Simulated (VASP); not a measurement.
# NbRu (P4/mmm) in VASP: notebook

Runs on NbRu. Level: PBEsol. Tasks: single point.

Program: VASP 6.6.1. These are calculated values, not measurements. Logs are shortened: lines on timing, memory, paths and dates and some standing lists are left out, and cuts for length are marked.

### 1 The cell of the first run

Symmetry: P4/mmm, No. 123, tetragonal system. The conventional cell has a = 3.228 Å, b = 3.228 Å, c = 3.099 Å, α = 90.00°, β = 90.00°, γ = 90.00°. Within 3.6 Å of Nb (site symmetry 4/mmm) lie 8 Ru at 2.76 Å and 6 Nb at 3.10 to 3.23 Å. Ru (site symmetry 4/mmm) has 8 Nb at 2.76 Å and 6 Ru at 3.10 to 3.23 Å within 3.6 Å.

### 2 Single point, PBEsol

INCAR

```
SYSTEM = NbRu
ALGO = Fast
EDIFF = 1E-7
ENCUT = 520
GGA = PS
ISIF = 2
ISMEAR = 0
LASPH = .True.
LCHARG = .True.
LELF = .True.
LREAL = .False.
LVHAR = .True.
LWAVE = .False.
NBANDS = 20
NELM = 100
PREC = Accurate
SIGMA = 0.15
```

KPOINTS

```
k-points
0
Gamma
  16 16 16
  0 0 0
```

POSCAR

```
NbRu
1.0
    3.2276218590      0.0000000000      0.0000000000
    0.0000000000      3.2276218590      0.0000000000
    0.0000000000      0.0000000000      3.0985169846
Nb Ru
1 1
Direct
    0.0000000000      0.0000000000      0.0000000000
    0.5000000000      0.5000000000      0.5000000000
```

Potentials or basis: VASP PAW PBE potentials, release 64 (Nb_sv, Ru_pv).

Command:

```console
> cat potpaw_PBE.64/Nb_sv/POTCAR potpaw_PBE.64/Ru_pv/POTCAR > POTCAR
> mpirun -np 1 vasp_std > vasp.out
```

OUTCAR:

```text
SYSTEM = NbRu
   EDIFF = 1E-7
   ENCUT = 520
   GGA = PS
   ISIF = 2
   ISMEAR = 0
   LASPH = .True.
   LREAL = .False.
   NELM = 100
   PREC = Accurate

 ion  position               nearest neighbor table
   1  0.000  0.000  0.000-   2 2.76   2 2.76   2 2.76   2 2.76   2 2.76   2 2.76   2 2.76   2 2.76

   2  0.500  0.500  0.500-   1 2.76   1 2.76   1 2.76   1 2.76   1 2.76   1 2.76   1 2.76   1 2.76

  LATTYP: Found a simple tetragonal cell.
 ALAT       =     3.2276218590
 C/A-ratio  =     0.9600000000

  Lattice vectors:

 A1 = (   3.2276218590,   0.0000000000,   0.0000000000)
 A2 = (   0.0000000000,   3.2276218590,   0.0000000000)
 A3 = (   0.0000000000,   0.0000000000,   3.0985169846)

Analysis of symmetry for initial positions (statically):
=====================================================================
 Subroutine PRICEL returns:
 Original cell was already a primitive cell.

 Routine SETGRP: Setting up the symmetry group for a
 simple tetragonal supercell.

 Subroutine GETGRP returns: Found 16 space group operations
 (whereof 16 operations were pure point group operations)
 out of a pool of 16 trial point group operations.

The static configuration has the point symmetry D_4h.

Analysis of symmetry for dynamics (positions and initial velocities):
=====================================================================
 Subroutine PRICEL returns:
 Original cell was already a primitive cell.

 Routine SETGRP: Setting up the symmetry group for a
 simple tetragonal supercell.

 Subroutine GETGRP returns: Found 16 space group operations
 (whereof 16 operations were pure point group operations)
 out of a pool of 16 trial point group operations.

The dynamic configuration has the point symmetry D_4h.

 Subroutine INISYM returns: Found 16 space group operations
 (whereof 16 operations are pure point group operations),
 and found     1 'primitive' translations

----------------------------------------------------------------------------------------

                                     Primitive cell

  volume of cell :      32.2789

  direct lattice vectors                    reciprocal lattice vectors
     3.227621859  0.000000000  0.000000000     0.309825637  0.000000000  0.000000000
     0.000000000  3.227621859  0.000000000     0.000000000  0.309825637  0.000000000
     0.000000000  0.000000000  3.098516985     0.000000000  0.000000000  0.322735039

  length of vectors
     3.227621859  3.227621859  3.098516985     0.309825637  0.309825637  0.322735039

  position of ions in fractional coordinates (direct lattice)
     0.000000000  0.000000000  0.000000000
     0.500000000  0.500000000  0.500000000

  ion indices of the primitive-cell ions
   primitive index   ion index
                 1           1
                 2           2

----------------------------------------------------------------------------------------

 KPOINTS: k-points

Automatic generation of k-mesh.
 Grid dimensions read from file:
 generate k-points for:   16   16   16

 Generating k-lattice:

  Cartesian coordinates                     Fractional coordinates (reciprocal lattice)
     0.019364102  0.000000000  0.000000000     0.062500000  0.000000000  0.000000000
     0.000000000  0.019364102  0.000000000     0.000000000  0.062500000  0.000000000
     0.000000000  0.000000000  0.020170940     0.000000000  0.000000000  0.062500000

  Length of vectors
     0.019364102  0.019364102  0.020170940

  Shift w.r.t. Gamma in fractional coordinates (k-lattice)
     0.000000000  0.000000000  0.000000000

 Subroutine IBZKPT returns following result:
 ===========================================

 Found    405 irreducible k-points:

 Following reciprocal coordinates:
            Coordinates               Weight
  0.000000  0.000000  0.000000      1.000000
  0.062500  0.000000  0.000000      4.000000
  0.125000  0.000000  0.000000      4.000000
  0.187500  0.000000  0.000000      4.000000
  0.250000  0.000000  0.000000      4.000000
  0.312500  0.000000  0.000000      4.000000
[... 16 lines left out ...]
  0.437500  0.125000  0.000000      8.000000
  0.500000  0.125000  0.000000      4.000000
 [... further k-points ...]
   k-points           NKPTS =    405   k-points in BZ     NKDIM =    405   number of bands    NBANDS=     20
   number of dos      NEDOS =    301   number of ions     NIONS =      2
   total plane-waves  NPLWV =  13824
   dimension x,y,z NGX =    24 NGY =   24 NGZ =   24
   dimension x,y,z NGXF=    48 NGYF=   48 NGZF=   48
   ions per type =               1   1
   NGX,Y,Z   is equivalent  to a cutoff of  12.36, 12.36, 12.88 a.u.
   NGXF,Y,Z  is equivalent  to a cutoff of  24.72, 24.72, 25.75 a.u.
 SYSTEM =  NbRu
   PREC   = accura    normal or accurate (medium, high low for compatibility)
   ISTART =      0    job   : 0-new  1-cont  2-samecut
   ICHARG =      2    charge: 1-file 2-atom 10-const
   ISPIN  =      1    spin polarized calculation?
   LNONCOLLINEAR =      F non collinear calculations
   LSORBIT =      F    spin-orbit coupling
   LASPH  =      T    aspherical Exc in radial PAW
   ENCUT  =  520.0 eV  38.22 Ry    6.18 a.u.   6.00  6.00  5.76*2*pi/ulx,y,z
   NELM   =    100;   NELMIN=  2; NELMDL= -5     # of ELM steps
   EDIFF  = 0.1E-06   stopping-criterion for ELM
   LREAL  =      F    real-space projection
   EDIFFG = 0.1E-05   stopping-criterion for IOM
   NSW    =      0    number of steps for IOM
   IBRION =     -1    ionic relax: 0-MD 1-quasi-New 2-CG
   NFREE  =      0    steps in history (QN), initial steepest desc. (CG)
   ISIF   =      2    stress and relaxation
   ISYM   =      2    0-nonsym 1-usesym 2-fastsym
   POTIM  = 0.5000    time-step for ionic-motion
   TEBEG  =    0.0;   TEEND  =   0.0 temperature during run
   PSTRESS=    0.0 pullay stress
   NELECT =      27.0000    total number of electrons
   NUPDOWN=      -1.0000    fix difference up-down
   EMIN   =  10.00;   EMAX   =-10.00  energy-range for DOS
   EFERMI =   0.00;   METHOD = LEGACY
   ISMEAR =     0;   SIGMA  =   0.15  broadening in eV -4-tet -1-fermi 0-gaus
   EFERMI_NEDOS =   21; number of points for ismear=-14 and -15
   IALGO  =     68    algorithm
   IMIX   =      4    mixing-type and parameters
     AMIX     =   0.40;   BMIX     =  1.00
     AMIX_MAG =   1.60;   BMIX_MAG =  1.00
  volume/ion in A,a.u.               =      16.14       108.91
  Fermi-wavevector in a.u.,A,eV,Ry     =   1.542492  2.914888 32.372107  2.379283
  Thomas-Fermi vector in A             =   2.648289
   LORBIT       =      0    0 simple, 1 ext, 2 COOP (PROOUT), +10 PAW based schemes
   GGA     = PS    functional components
   LHFCALC =     F    Hartree Fock is set to
   AEXX    =    0.0000 exact exchange contribution
   IVDW    =     0    specifies the selected vdW correction
   LEPSILON=     F    determine dielectric tensor
   LRPA    =     F    only Hartree local field effects (RPA)
 non-spin polarized calculation
 RMM-DIIS sequential band-by-band and
 Gauss-broadening in eV      SIGMA  =   0.15
  energy-cutoff  :      520.00
  volume of cell :       32.28
 maximum number of plane-waves:       888
   NGX = 13   NGY = 13   NGZ = 11

 number of electron      27.0000002 magnetization

 Free energy of the ion-electron system (eV)
  ---------------------------------------------------
  ext. energy  EPLUGINS =         0.00000000
  ---------------------------------------------------
  free energy    TOTEN  =       -21.40595428 eV

  energy without entropy =      -21.37012854  energy(sigma->0) =      -21.38804141

 E-fermi :  12.1431     XC(G=0): -13.2320

 val. band max:       12.1427661240   @ k =   0.5000   0.5000   0.2500
 cond. band min:      12.1443325261   @ k =   0.4375   0.0000   0.1250
 fundamental gap:      0.0015664021
 Fermi energy:        12.1431021126

 k-point     1 :       0.0000    0.0000    0.0000
  band No.  band energies     occupation
      1     -43.3361      2.00000
      2     -30.8282      2.00000
      3     -30.8282      2.00000
      4     -30.7940      2.00000
      5     -19.2424      2.00000
      6     -19.2424      2.00000
[... 12 lines left out ...]
     19      20.1012      0.00000
     20      20.1012      0.00000

 k-point     2 :       0.0625    0.0000    0.0000
  band No.  band energies     occupation
      1     -43.3353      2.00000
      2     -30.8309      2.00000
      3     -30.8277      2.00000
      4     -30.7936      2.00000
      5     -19.2561      2.00000
      6     -19.2424      2.00000
[... 12 lines left out ...]
     19      19.8523      0.00000
     20      20.4366      0.00000

 k-point     3 :       0.1250    0.0000    0.0000
  band No.  band energies     occupation
      1     -43.3331      2.00000
      2     -30.8386      2.00000
      3     -30.8262      2.00000
      4     -30.7923      2.00000
      5     -19.2950      2.00000
      6     -19.2424      2.00000
[... 12 lines left out ...]
     19      19.2002      0.00000
     20      21.2815      0.00000

 k-point     4 :       0.1875    0.0000    0.0000
  band No.  band energies     occupation
      1     -43.3297      2.00000
      2     -30.8501      2.00000
      3     -30.8240      2.00000
      4     -30.7903      2.00000
      5     -19.3527      2.00000
      6     -19.2424      2.00000
[... 12 lines left out ...]
     19      18.3385      0.00000
     20      22.4043      0.00000

 k-point     5 :       0.2500    0.0000    0.0000
  band No.  band energies     occupation
      1     -43.3257      2.00000
      2     -30.8636      2.00000
      3     -30.8213      2.00000
      4     -30.7880      2.00000
      5     -19.4200      2.00000
      6     -19.2423      2.00000
[... 12 lines left out ...]
     19      17.4534      0.00000
     20      23.6739      0.00000
[... 353 lines left out ...]
      6     -19.2848      2.00000
[... 12 lines left out ...]
     19      17.2388      0.00000
     20      23.5970      0.00000

 k-point    22 :       0.3750    0.1250    0.0000
  band No.  band energies     occupation
      1     -43.3142      2.00000
      2     -30.8904      2.00000
      3     -30.8305      2.00000
      4     -30.7824      2.00000
      5     -19.5320      2.00000
      6     -19.2832      2.00000
[... 12 lines left out ...]
     19      16.5408      0.00000
     20      24.5048      0.00000

 k-point    23 :       0.4375    0.1250    0.0000
  band No.  band energies     occupation
      1     -43.3118      2.00000
      2     -30.8983      2.00000
      3     -30.8296      2.00000
      4     -30.7812      2.00000
      5     -19.5675      2.00000
      6     -19.2821      2.00000
[... 12 lines left out ...]
     19      16.1387      0.00000
     20      25.1876      0.00000

 k-point    24 :       0.5000    0.1250    0.0000
  band No.  band energies     occupation
      1     -43.3110      2.00000
      2     -30.9010      2.00000
      3     -30.8294      2.00000
      4     -30.7808      2.00000
      5     -19.5799      2.00000
      6     -19.2817      2.00000
[... 12 lines left out ...]
     19      16.0173      0.00000
     20      22.5613      0.00000

 [... further k-points ...]

------------------------ aborting loop because EDIFF is reached ----------------------------------------

  FORCE on cell =-STRESS in cart. coord.  units (eV):
  Direction    XX          YY          ZZ          XY          YZ          ZX
  --------------------------------------------------------------------------------------
  -------------------------------------------------------------------------------------
  Total       -1.8686297     -1.8686297     -2.2999136      0.0000000      0.0000000      0.0000000
  in kB      -92.7501581    -92.7501581   -114.1570999      0.0000000      0.0000000      0.0000000
  external PRESSURE =     -99.8858054 kB  Pullay stress =       0.0000000 kB

 VOLUME and BASIS-vectors are now :
 -----------------------------------------------------------------------------
  energy-cutoff  :      520.00
  volume of cell :       32.28
      direct lattice vectors                 reciprocal lattice vectors
     3.227621859  0.000000000  0.000000000     0.309825637  0.000000000  0.000000000
     0.000000000  3.227621859  0.000000000     0.000000000  0.309825637  0.000000000
     0.000000000  0.000000000  3.098516985     0.000000000  0.000000000  0.322735039

 POSITION                                       TOTAL-FORCE (eV/Angst)
 -----------------------------------------------------------------------------------
      0.00000      0.00000      0.00000         0.000000      0.000000      0.000000
      1.61381      1.61381      1.54926         0.000000      0.000000      0.000000
 -----------------------------------------------------------------------------------
    total drift:                                0.000000      0.000000     -0.000000

  FREE ENERGIE OF THE ION-ELECTRON SYSTEM (eV)
  ---------------------------------------------------
  free  energy   TOTEN  =       -21.4059542816 eV

  energy  without entropy=      -21.3701285354  energy(sigma->0) =      -21.38804141
```

Wall time 7.1 min (1 thread of Intel Xeon 8259CL, shared host); peak memory 0.36 GiB.

What came out:

```yaml
Free_energy: -21.4060 eV
Pressure: -10.0 GPa
Band_gap_on_the_k_mesh: zero (an odd number of electrons rules out a gap without spin polarisation)
```

Levels at points of the mesh, in eV from the Fermi level:
```
           k point  band 11  band 12  band 13  band 14  band 15  band 16
(0.00, 0.00, 0.00)    -2.44    -2.07    -2.07     0.58     1.12     3.40
(0.50, 0.00, 0.00)    -2.34    -2.17    -1.94    -1.14    -0.30     0.11
(0.50, 0.50, 0.00)    -3.55    -0.34    -0.19     0.86     0.86     0.97
(0.00, 0.00, 0.50)    -2.25    -2.25    -2.14    -1.32    -0.43    -0.43
(0.50, 0.00, 0.50)    -3.98    -0.25     0.41     1.14     1.20     1.53
(0.50, 0.50, 0.50)    -2.90    -2.90    -2.65    -0.23    -0.02     3.21
```

Caveat: the cell stands under tension; the PAW data sets were made with another functional, which shifts forces and pressure a little.

### 3 Single point, PBEsol

INCAR

```
SYSTEM = NbRu
PREC = Accurate ; ENCUT = 520
EDIFF = 1E-6 ; ISMEAR = 0
SIGMA = 0.15 ; LREAL = .FALSE.
LASPH = .TRUE. ; NELM = 100
ALGO = Fast ; ISIF = 2
LWAVE = .FALSE. ; LCHARG = .TRUE.
GGA = PS ; LELF = .TRUE.
LVHAR = .TRUE. ; NBANDS = 20
```

KPOINTS

```
Automatic mesh
0
G
  16 16 16
  0 0 0
```

POSCAR

```
NbRu
1.0
    3.1326361794      0.0000000000      0.0000000000
    0.0000000000      3.1326361794      0.0000000000
    0.0000000000      0.0000000000      3.2892679884
Nb Ru
1 1
Direct
    0.0000000000      0.0000000000      0.0000000000
    0.5000000000      0.5000000000      0.5000000000
```

Potentials or basis: VASP PAW PBE potentials, release 64 (Nb_sv, Ru_pv).

Command:

```console
> cat potpaw_PBE.64/Nb_sv/POTCAR potpaw_PBE.64/Ru_pv/POTCAR > POTCAR
> mpirun -np 1 vasp_std > vasp.out
```

It took 5.1 min on 1 thread of Intel Xeon 8259CL, shared host; peak memory 0.36 GiB.

It converged, with:

* Free energy: -21.4179 eV
* Pressure: -10.1 GPa
* Band gap on the k mesh: zero (an odd number of electrons rules out a gap without spin polarisation)

Stress tensor (GPa, compression positive):
```
-11.91   0.00   0.00
  0.00 -11.91   0.00
  0.00   0.00  -6.56
```

Levels at points of the mesh, in eV from the Fermi level:
```tsv
k point	band 11	band 12	band 13	band 14	band 15	band 16
(0.00, 0.00, 0.00)	-2.31	-2.31	-1.91	0.54	1.16	3.38
(0.50, 0.00, 0.00)	-2.31	-2.19	-2.06	-1.24	-0.55	-0.08
(0.50, 0.50, 0.00)	-4.14	-0.04	0.51	1.32	1.32	1.85
(0.00, 0.00, 0.50)	-2.40	-1.96	-1.96	-1.07	0.06	0.06
(0.50, 0.00, 0.50)	-3.64	-0.46	0.16	0.93	1.01	1.09
(0.50, 0.50, 0.50)	-2.99	-2.71	-2.71	-0.24	0.01	3.16
```

Caveat: the cell stands under tension; the PAW data sets were made with another functional, which shifts forces and pressure a little.
